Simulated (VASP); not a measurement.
# TaRu (P4mm) in VASP: notebook

The runs below take TaRu through single point, with PBEsol.

Program: VASP 6.6.1. These are calculated values, not measurements. Logs are shortened: lines on timing, memory, paths and dates and some standing lists are left out, and cuts for length are marked.

## Step 1: The cell of the first run

The structure is tetragonal, space group P4mm (No. 99). The conventional cell has a = 3.053 Å, b = 3.053 Å, c = 3.389 Å, α = 90.00°, β = 90.00°, γ = 90.00°. Within 3.4 Å of Ta (site symmetry 4mm) lie 8 Ru at 2.56 to 2.95 Å and 6 Ta at 3.05 to 3.39 Å. Within 3.4 Å of Ru (site symmetry 4mm) lie 8 Ta at 2.56 to 2.95 Å and 6 Ru at 3.05 to 3.39 Å.

## Step 2: Single point, PBEsol (all Ta atoms moved +0.312 Å, as atom 1 along Cartesian [0 0 1])

File INCAR:

```
ALGO = Fast
EDIFF = 1E-7
ENCUT = 520
GGA = PS
ISIF = 2
ISMEAR = 0
LASPH = True
LCHARG = False
LREAL = False
LWAVE = False
NBANDS = 20
NELM = 60
PREC = Accurate
SIGMA = 0.15
```

File KPOINTS:

```
k-points
0
Gamma
  16 16 14
```

File POSCAR:

```
TaRu
1.0
    3.0530000000      0.0000000000      0.0000000000
    0.0000000000      3.0530000000      0.0000000000
    0.0000000000      0.0000000000      3.3890000000
Ta Ru
1 1
Direct
    0.5000000000      0.5000000000      0.5922100915
    0.0000000000      0.0000000000      0.0000000000
```

Potentials or basis: VASP PAW PBE potentials, release 64 (Ta_pv, Ru_pv).

Command:

```
$ cat potpaw_PBE.64/Ta_pv/POTCAR potpaw_PBE.64/Ru_pv/POTCAR > POTCAR
$ mpirun -np 1 vasp_std > vasp.out
```

OUTCAR:

```text
EDIFF = 1E-7
   ENCUT = 520
   GGA = PS
   ISIF = 2
   ISMEAR = 0
   LASPH = True
   LREAL = False
   NELM = 60
   PREC = Accurate

 ion  position               nearest neighbor table
   1  0.500  0.500  0.592-   2 2.56   2 2.56   2 2.56   2 2.56   2 2.95   2 2.95   2 2.95   2 2.95

   2  0.000  0.000  0.000-   1 2.56   1 2.56   1 2.56   1 2.56   1 2.95   1 2.95   1 2.95   1 2.95

  LATTYP: Found a simple tetragonal cell.
 ALAT       =     3.0530000000
 C/A-ratio  =     1.1100556829

  Lattice vectors:

 A1 = (   3.0530000000,   0.0000000000,   0.0000000000)
 A2 = (   0.0000000000,   3.0530000000,   0.0000000000)
 A3 = (   0.0000000000,   0.0000000000,   3.3890000000)

Analysis of symmetry for initial positions (statically):
=====================================================================
 Subroutine PRICEL returns:
 Original cell was already a primitive cell.

 Routine SETGRP: Setting up the symmetry group for a
 simple tetragonal supercell.

 Subroutine GETGRP returns: Found  8 space group operations
 (whereof  8 operations were pure point group operations)
 out of a pool of 16 trial point group operations.

The static configuration has the point symmetry C_4v.

Analysis of symmetry for dynamics (positions and initial velocities):
=====================================================================
 Subroutine PRICEL returns:
 Original cell was already a primitive cell.

 Routine SETGRP: Setting up the symmetry group for a
 simple tetragonal supercell.

 Subroutine GETGRP returns: Found  8 space group operations
 (whereof  8 operations were pure point group operations)
 out of a pool of 16 trial point group operations.

The dynamic configuration has the point symmetry C_4v.

 Subroutine INISYM returns: Found  8 space group operations
 (whereof  8 operations are pure point group operations),
 and found     1 'primitive' translations

----------------------------------------------------------------------------------------

                                     Primitive cell

  volume of cell :      31.5882

  direct lattice vectors                    reciprocal lattice vectors
     3.053000000  0.000000000  0.000000000     0.327546675  0.000000000  0.000000000
     0.000000000  3.053000000  0.000000000     0.000000000  0.327546675  0.000000000
     0.000000000  0.000000000  3.389000000     0.000000000  0.000000000  0.295072293

  length of vectors
     3.053000000  3.053000000  3.389000000     0.327546675  0.327546675  0.295072293

  position of ions in fractional coordinates (direct lattice)
     0.500000000  0.500000000  0.592210092
     0.000000000  0.000000000  0.000000000

  ion indices of the primitive-cell ions
   primitive index   ion index
                 1           1
                 2           2

----------------------------------------------------------------------------------------

 KPOINTS: k-points

Automatic generation of k-mesh.
 Grid dimensions read from file:
 generate k-points for:   16   16   14

 Generating k-lattice:

  Cartesian coordinates                     Fractional coordinates (reciprocal lattice)
     0.020471667  0.000000000  0.000000000     0.062500000  0.000000000  0.000000000
     0.000000000  0.020471667  0.000000000     0.000000000  0.062500000  0.000000000
     0.000000000  0.000000000  0.021076592     0.000000000  0.000000000  0.071428571

  Length of vectors
     0.020471667  0.020471667  0.021076592

  Shift w.r.t. Gamma in fractional coordinates (k-lattice)
     0.000000000  0.000000000  0.000000000

 Subroutine IBZKPT returns following result:
 ===========================================

 Found    360 irreducible k-points:

 Following reciprocal coordinates:
            Coordinates               Weight
  0.000000  0.000000  0.000000      1.000000
  0.062500  0.000000  0.000000      4.000000
  0.125000  0.000000  0.000000      4.000000
  0.187500  0.000000  0.000000      4.000000
  0.250000  0.000000  0.000000      4.000000
  0.312500  0.000000  0.000000      4.000000
[... 16 lines left out ...]
  0.437500  0.125000  0.000000      8.000000
  0.500000  0.125000  0.000000      4.000000
 [... further k-points ...]
   k-points           NKPTS =    360   k-points in BZ     NKDIM =    360   number of bands    NBANDS=     20
   number of dos      NEDOS =    301   number of ions     NIONS =      2
   total plane-waves  NPLWV =  16128
   dimension x,y,z NGX =    24 NGY =   24 NGZ =   28
   dimension x,y,z NGXF=    48 NGYF=   48 NGZF=   56
   ions per type =               1   1
   NGX,Y,Z   is equivalent  to a cutoff of  13.07, 13.07, 13.74 a.u.
   NGXF,Y,Z  is equivalent  to a cutoff of  26.14, 26.14, 27.47 a.u.
 SYSTEM =  unknown system
   PREC   = accura    normal or accurate (medium, high low for compatibility)
   ISTART =      0    job   : 0-new  1-cont  2-samecut
   ICHARG =      2    charge: 1-file 2-atom 10-const
   ISPIN  =      1    spin polarized calculation?
   LNONCOLLINEAR =      F non collinear calculations
   LSORBIT =      F    spin-orbit coupling
   LASPH  =      T    aspherical Exc in radial PAW
   ENCUT  =  520.0 eV  38.22 Ry    6.18 a.u.   5.68  5.68  6.30*2*pi/ulx,y,z
   NELM   =     60;   NELMIN=  2; NELMDL= -5     # of ELM steps
   EDIFF  = 0.1E-06   stopping-criterion for ELM
   LREAL  =      F    real-space projection
   EDIFFG = 0.1E-05   stopping-criterion for IOM
   NSW    =      0    number of steps for IOM
   IBRION =     -1    ionic relax: 0-MD 1-quasi-New 2-CG
   NFREE  =      0    steps in history (QN), initial steepest desc. (CG)
   ISIF   =      2    stress and relaxation
   ISYM   =      2    0-nonsym 1-usesym 2-fastsym
   POTIM  = 0.5000    time-step for ionic-motion
   TEBEG  =    0.0;   TEEND  =   0.0 temperature during run
   PSTRESS=    0.0 pullay stress
   NELECT =      25.0000    total number of electrons
   NUPDOWN=      -1.0000    fix difference up-down
   EMIN   =  10.00;   EMAX   =-10.00  energy-range for DOS
   EFERMI =   0.00;   METHOD = LEGACY
   ISMEAR =     0;   SIGMA  =   0.15  broadening in eV -4-tet -1-fermi 0-gaus
   EFERMI_NEDOS =   21; number of points for ismear=-14 and -15
   IALGO  =     68    algorithm
   IMIX   =      4    mixing-type and parameters
     AMIX     =   0.40;   BMIX     =  1.00
     AMIX_MAG =   1.60;   BMIX_MAG =  1.00
  volume/ion in A,a.u.               =      15.79       106.58
  Fermi-wavevector in a.u.,A,eV,Ry     =   1.514304  2.861620 31.199751  2.293117
  Thomas-Fermi vector in A             =   2.623980
   LORBIT       =      0    0 simple, 1 ext, 2 COOP (PROOUT), +10 PAW based schemes
   GGA     = PS    functional components
   LHFCALC =     F    Hartree Fock is set to
   AEXX    =    0.0000 exact exchange contribution
   IVDW    =     0    specifies the selected vdW correction
   LEPSILON=     F    determine dielectric tensor
   LRPA    =     F    only Hartree local field effects (RPA)
 non-spin polarized calculation
 RMM-DIIS sequential band-by-band and
 Gauss-broadening in eV      SIGMA  =   0.15
  energy-cutoff  :      520.00
  volume of cell :       31.59
 maximum number of plane-waves:       870
 NGX is ok and might be reduce to    24
   NGX = 11   NGY = 11   NGZ = 13

 number of electron      25.0000007 magnetization

 Free energy of the ion-electron system (eV)
  ---------------------------------------------------
  ext. energy  EPLUGINS =         0.00000000
  ---------------------------------------------------
  free energy    TOTEN  =       -23.00267775 eV

  energy without entropy =      -22.98191145  energy(sigma->0) =      -22.99229460

 E-fermi :   9.1715     XC(G=0): -13.3588

 val. band max:        9.1640378843   @ k =   0.3750   0.1875   0.0000
 cond. band min:       9.1720338806   @ k =   0.4375   0.1875   0.0714
 fundamental gap:      0.0079959963
 Fermi energy:         9.1715441546

 k-point     1 :       0.0000    0.0000    0.0000
  band No.  band energies     occupation
      1     -33.7711      2.00000
      2     -33.7711      2.00000
      3     -33.7061      2.00000
      4     -25.5149      2.00000
      5     -25.3640      2.00000
      6     -25.3640      2.00000
[... 12 lines left out ...]
     19      18.6445      0.00000
     20      18.6445      0.00000

 k-point     2 :       0.0625    0.0000    0.0000
  band No.  band energies     occupation
      1     -33.7771      2.00000
      2     -33.7700      2.00000
      3     -33.7054      2.00000
      4     -25.5138      2.00000
      5     -25.3827      2.00000
      6     -25.3639      2.00000
[... 12 lines left out ...]
     19      18.2853      0.00000
     20      19.0275      0.00000

 k-point     3 :       0.1250    0.0000    0.0000
  band No.  band energies     occupation
      1     -33.7941      2.00000
      2     -33.7669      2.00000
      3     -33.7035      2.00000
      4     -25.5109      2.00000
      5     -25.4354      2.00000
      6     -25.3635      2.00000
[... 12 lines left out ...]
     19      18.0623      0.00000
     20      19.9837      0.00000

 k-point     4 :       0.1875    0.0000    0.0000
  band No.  band energies     occupation
      1     -33.8195      2.00000
      2     -33.7624      2.00000
      3     -33.7006      2.00000
      4     -25.5134      2.00000
      5     -25.5064      2.00000
      6     -25.3628      2.00000
[... 12 lines left out ...]
     19      18.9129      0.00000
     20      21.2410      0.00000

 k-point     5 :       0.2500    0.0000    0.0000
  band No.  band energies     occupation
      1     -33.8493      2.00000
      2     -33.7569      2.00000
      3     -33.6973      2.00000
      4     -25.6041      2.00000
      5     -25.5013      2.00000
      6     -25.3621      2.00000
[... 12 lines left out ...]
     19      19.7009      0.00000
     20      19.8903      0.00000

 k-point     6 :       0.3125    0.0000    0.0000
  band No.  band energies     occupation
      1     -33.8789      2.00000
      2     -33.7515      2.00000
      3     -33.6939      2.00000
      4     -25.6935      2.00000
      5     -25.4962      2.00000
      6     -25.3613      2.00000
[... 12 lines left out ...]
     19      19.6994      0.00000
     20      20.8330      0.00000

 k-point     7 :       0.3750    0.0000    0.0000
  band No.  band energies     occupation
      1     -33.9038      2.00000
      2     -33.7469      2.00000
      3     -33.6911      2.00000
      4     -25.7682      2.00000
      5     -25.4919      2.00000
      6     -25.3607      2.00000
[... 12 lines left out ...]
     19      19.7026      0.00000
     20      21.5670      0.00000
[... 277 lines left out ...]
 k-point    20 :       0.2500    0.1250    0.0000
  band No.  band energies     occupation
      1     -33.8484      2.00000
      2     -33.7823      2.00000
      3     -33.6939      2.00000
      4     -25.5978      2.00000
      5     -25.4976      2.00000
      6     -25.4240      2.00000
[... 12 lines left out ...]
     19      20.4604      0.00000
     20      20.9711      0.00000

 k-point    21 :       0.3125    0.1250    0.0000
  band No.  band energies     occupation
      1     -33.8788      2.00000
      2     -33.7783      2.00000
      3     -33.6902      2.00000
      4     -25.6837      2.00000
      5     -25.4929      2.00000
      6     -25.4208      2.00000
[... 12 lines left out ...]
     19      21.3153      0.00000
     20      21.8088      0.00000

 k-point    22 :       0.3750    0.1250    0.0000
  band No.  band energies     occupation
      1     -33.9045      2.00000
      2     -33.7750      2.00000
      3     -33.6871      2.00000
      4     -25.7556      2.00000
      5     -25.4891      2.00000
      6     -25.4179      2.00000
[... 12 lines left out ...]
     19      20.2600      0.00000
     20      21.7915      0.00000

 k-point    23 :       0.4375    0.1250    0.0000
  band No.  band energies     occupation
      1     -33.9216      2.00000
      2     -33.7728      2.00000
      3     -33.6849      2.00000
      4     -25.8032      2.00000
      5     -25.4866      2.00000
      6     -25.4159      2.00000
[... 12 lines left out ...]
     19      21.8597      0.00000
     20      22.0380      0.00000

 k-point    24 :       0.5000    0.1250    0.0000
  band No.  band energies     occupation
      1     -33.9276      2.00000
      2     -33.7721      2.00000
      3     -33.6842      2.00000
      4     -25.8198      2.00000
      5     -25.4857      2.00000
      6     -25.4152      2.00000
[... 12 lines left out ...]
     19      21.8095      0.00000
     20      21.9391      0.00000

 [... further k-points ...]

------------------------ aborting loop because EDIFF is reached ----------------------------------------

  FORCE on cell =-STRESS in cart. coord.  units (eV):
  Direction    XX          YY          ZZ          XY          YZ          ZX
  --------------------------------------------------------------------------------------
  -------------------------------------------------------------------------------------
  Total        0.6222966      0.6222966      0.7194724      0.0000000      0.0000000      0.0000000
  in kB       31.5633312     31.5633312     36.4921582      0.0000000      0.0000000      0.0000000
  external PRESSURE =      33.2062735 kB  Pullay stress =       0.0000000 kB

 VOLUME and BASIS-vectors are now :
 -----------------------------------------------------------------------------
  energy-cutoff  :      520.00
  volume of cell :       31.59
      direct lattice vectors                 reciprocal lattice vectors
     3.053000000  0.000000000  0.000000000     0.327546675  0.000000000  0.000000000
     0.000000000  3.053000000  0.000000000     0.000000000  0.327546675  0.000000000
     0.000000000  0.000000000  3.389000000     0.000000000  0.000000000  0.295072293

 POSITION                                       TOTAL-FORCE (eV/Angst)
 -----------------------------------------------------------------------------------
      1.52650      1.52650      2.00700        -0.000000      0.000000     -2.175761
      0.00000      0.00000      0.00000         0.000000     -0.000000      2.175761
 -----------------------------------------------------------------------------------
    total drift:                                0.000000      0.000000      0.000068

  FREE ENERGIE OF THE ION-ELECTRON SYSTEM (eV)
  ---------------------------------------------------
  free  energy   TOTEN  =       -23.0026777527 eV

  energy  without entropy=      -22.9819114468  energy(sigma->0) =      -22.99229460
```

Run time: 1.8 min. Hardware: 1 thread of Intel Xeon Platinum 8488C (Sapphire Rapids), shared host; peak memory 0.33 GiB.

What came out:

* Free energy: -23.0027 eV
* Pressure: 3.3 GPa
* Largest force: 2.176 eV/Å
* Band gap on the k mesh: zero (an odd number of electrons rules out a gap without spin polarisation)

Forces in eV/Å, atoms in the order of the input:
```
Ta   0.000  0.000 -2.176
Ru   0.000  0.000  2.176
```

Levels at points of the mesh, in eV from the Fermi level:
| k point | band 8 | band 9 | band 10 | band 11 | band 12 | band 13 | band 14 | band 15 | band 16 | band 17 |
| --- | --- | --- | --- | --- | --- | --- | --- | --- | --- | --- |
| (0.00, 0.00, 0.00) | -5.97 | -5.66 | -2.19 | -2.19 | -1.93 | 0.78 | 0.89 | 4.04 | 4.04 | 4.67 |
| (0.50, 0.00, 0.00) | -4.39 | -4.07 | -3.76 | -2.46 | -1.97 | -0.52 | 0.31 | 1.46 | 1.58 | 3.11 |
| (0.50, 0.50, 0.00) | -5.65 | -4.22 | -4.22 | 0.12 | 0.78 | 1.42 | 1.42 | 2.48 | 3.63 | 3.63 |
| (0.00, 0.00, 0.50) | -4.83 | -4.75 | -1.83 | -1.83 | -1.55 | -1.43 | -0.44 | 0.88 | 0.88 | 3.61 |
| (0.50, 0.00, 0.50) | -5.83 | -3.65 | -3.58 | -0.67 | -0.12 | 0.11 | 1.41 | 1.96 | 4.08 | 4.56 |
| (0.50, 0.50, 0.50) | -3.37 | -3.37 | -3.11 | -2.44 | -2.44 | -0.30 | 0.16 | 3.90 | 5.20 | 7.11 |

Caveat: the cell differs from its parent crystal (all Ta atoms moved +0.312 Å, as atom 1 along Cartesian [0 0 1]); the cell stands under pressure; the PAW data sets were made with another functional, which shifts forces and pressure a little; spin-orbit coupling is left out, which moves the levels of the heavy elements.

## Step 3: Single point, PBEsol (all Ta atoms moved +0.188 Å, as atom 1 along Cartesian [0 0 1])

File INCAR:

```
  PREC = Accurate
  ENCUT = 520
  EDIFF = 1E-6
  ISMEAR = 0
  SIGMA = 0.15
  LREAL = F
  LASPH = T
  NELM = 80
  ALGO = Fast
  ISIF = 2
  LWAVE = F
  LCHARG = F
  GGA = PS
  NBANDS = 20
```

File KPOINTS:

```
Automatic mesh
0
Gamma
  16 16 14
```

Changes to POSCAR since step 2:

```diff
@@ -8,3 +8,3 @@
 Direct
-    0.5000000000      0.5000000000      0.5922100915
+    0.5000000000      0.5000000000      0.5553260549
     0.0000000000      0.0000000000      0.0000000000
```

Potentials or basis: VASP PAW PBE potentials, release 64 (Ta_pv, Ru_pv).

Command:

```
$ cat potpaw_PBE.64/Ta_pv/POTCAR potpaw_PBE.64/Ru_pv/POTCAR > POTCAR
$ mpirun -np 1 vasp_std > vasp.out
```

Wall time 90 s (1 thread of Intel Xeon Platinum 8488C (Sapphire Rapids), shared host); peak memory 0.33 GiB.

The run converged. Its results:

```
Free energy            : -23.2055 eV
Pressure               : -2.2 GPa
Largest force          : 1.123 eV/Å
Band gap on the k mesh : zero (an odd number of electrons rules out a gap without spin polarisation)
```

Forces in eV/Å, atoms in the order of the input:
```
Ta   0.000  0.000 -1.123
Ru   0.000  0.000  1.123
```

Stress tensor (GPa, compression positive):
```
-2.85  0.00  0.00
 0.00 -2.85  0.00
 0.00  0.00 -0.78
```

Levels at points of the mesh, in eV from the Fermi level:
```
           k point  band 10  band 11  band 12  band 13  band 14  band 15
(0.00, 0.00, 0.00)    -2.31    -2.31    -1.67     0.55     1.41     4.29
(0.50, 0.00, 0.00)    -3.26    -2.19    -1.57    -1.27    -0.29     0.90
(0.50, 0.50, 0.00)    -4.44     0.19     1.00     1.37     1.37     2.78
(0.00, 0.00, 0.50)    -2.09    -1.83    -1.83    -1.07    -0.19     0.83
(0.50, 0.00, 0.50)    -3.50    -0.79     0.16     0.30     1.04     1.47
(0.50, 0.50, 0.50)    -3.19    -2.54    -2.54    -0.33     0.23     3.80
```

Caveat: the cell differs from its parent crystal (all Ta atoms moved +0.188 Å, as atom 1 along Cartesian [0 0 1]); the PAW data sets were made with another functional, which shifts forces and pressure a little; spin-orbit coupling is left out, which moves the levels of the heavy elements.
